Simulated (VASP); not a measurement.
**CsGeBr₃ in VASP 6.6.1, single-point calculation**

INCAR

```
ISMEAR = -1
NELM = 120
NBANDS = 30
NSW = 0
IBRION = -1
EDIFF = 1E-7
PREC = Normal
LREAL = .FALSE.
LCHARG = .FALSE.
ENCUT = 520
LWAVE = .FALSE.
GGA = PE
LASPH = .TRUE.
SIGMA = 0.02
ISIF = 2
```

KPOINTS

```
KPOINTS created by Atomic Simulation Environment
0
Gamma
4 4 4
0 0 0
```

POSCAR

```
Cs Ge Br
 1.0000000000000000
     3.9788867884865589    2.2972113584077603    3.3461538627000000
    -3.9788867884865589    2.2972113584077603    3.3461538627000000
     0.0000000000000000   -4.5944227168155205    3.3461538627000000
 Cs  Ge  Br
   1   1   3
Cartesian
  0.0000000000000000 -0.0000000000000000  0.0104674944696863
 -0.0000000000000000  0.0000000000000001  4.7819767285479458
 -1.8834967842599262 -1.0874373754102633  3.4819801559060561
 -0.0000000000000001  2.1748747508205271  3.4819801559060566
  1.8834967842599262 -1.0874373754102635  3.4819801559060561
```

The recommended PBE PAW datasets give the neutral cell 44 valence electrons.

Command

```
mpirun -np 1 vasp_std
```

Q: Predict the outcome of this run.

A: It converged. Results: gap between bands v and c on the k mesh 1.28 eV; least direct gap on the k mesh 1.28 eV; pressure 1.0 GPa; largest force 0.26 eV/Å. Band v is the last that the valence electrons fill when counted band by band, and c is the next.

OSZICAR

```
N       E                     dE             d eps       ncg     rms          rms(c)
DAV:   1     0.382350271943E+03    0.38235E+03   -0.19380E+04   976   0.186E+03
DAV:   2     0.378192643725E+02   -0.34453E+03   -0.32977E+03   936   0.484E+02
DAV:   3    -0.140776546687E+02   -0.51897E+02   -0.51085E+02   936   0.133E+02
DAV:   4    -0.162433282078E+02   -0.21657E+01   -0.21610E+01   974   0.342E+01
DAV:   5    -0.162894208795E+02   -0.46093E-01   -0.46086E-01   974   0.461E+00    0.546E+00
DAV:   6    -0.159495796846E+02    0.33984E+00   -0.57731E-01  1212   0.453E+00    0.335E+00
DAV:   7    -0.159301185188E+02    0.19461E-01   -0.25822E-01   946   0.220E+00    0.111E+00
DAV:   8    -0.159350197923E+02   -0.49013E-02   -0.29146E-02   964   0.134E+00    0.176E-01
DAV:   9    -0.159357443227E+02   -0.72453E-03   -0.30106E-03  1022   0.465E-01    0.761E-02
DAV:  10    -0.159360237097E+02   -0.27939E-03   -0.44372E-04   952   0.124E-01    0.394E-02
DAV:  11    -0.159360926603E+02   -0.68951E-04   -0.10989E-04   944   0.757E-02    0.101E-02
DAV:  12    -0.159360948178E+02   -0.21575E-05   -0.11652E-05  1036   0.197E-02    0.544E-03
DAV:  13    -0.159360953832E+02   -0.56543E-06   -0.17537E-06   908   0.768E-03    0.122E-03
DAV:  14    -0.159360953932E+02   -0.99872E-08   -0.86465E-08   768   0.230E-03
   1 F= -.15936095E+02 E0= -.15936095E+02  d E =-.910127E-11
```

On sound settings PBE gives a gap of 1.28 eV on its mesh and a pressure of 1.0 GPa for the intended cell.

Run time: the VASP run behind this (5 atoms in its input) took 38 s of wall time on one MPI rank of Intel Xeon Platinum 8488C. The host was shared with other jobs.
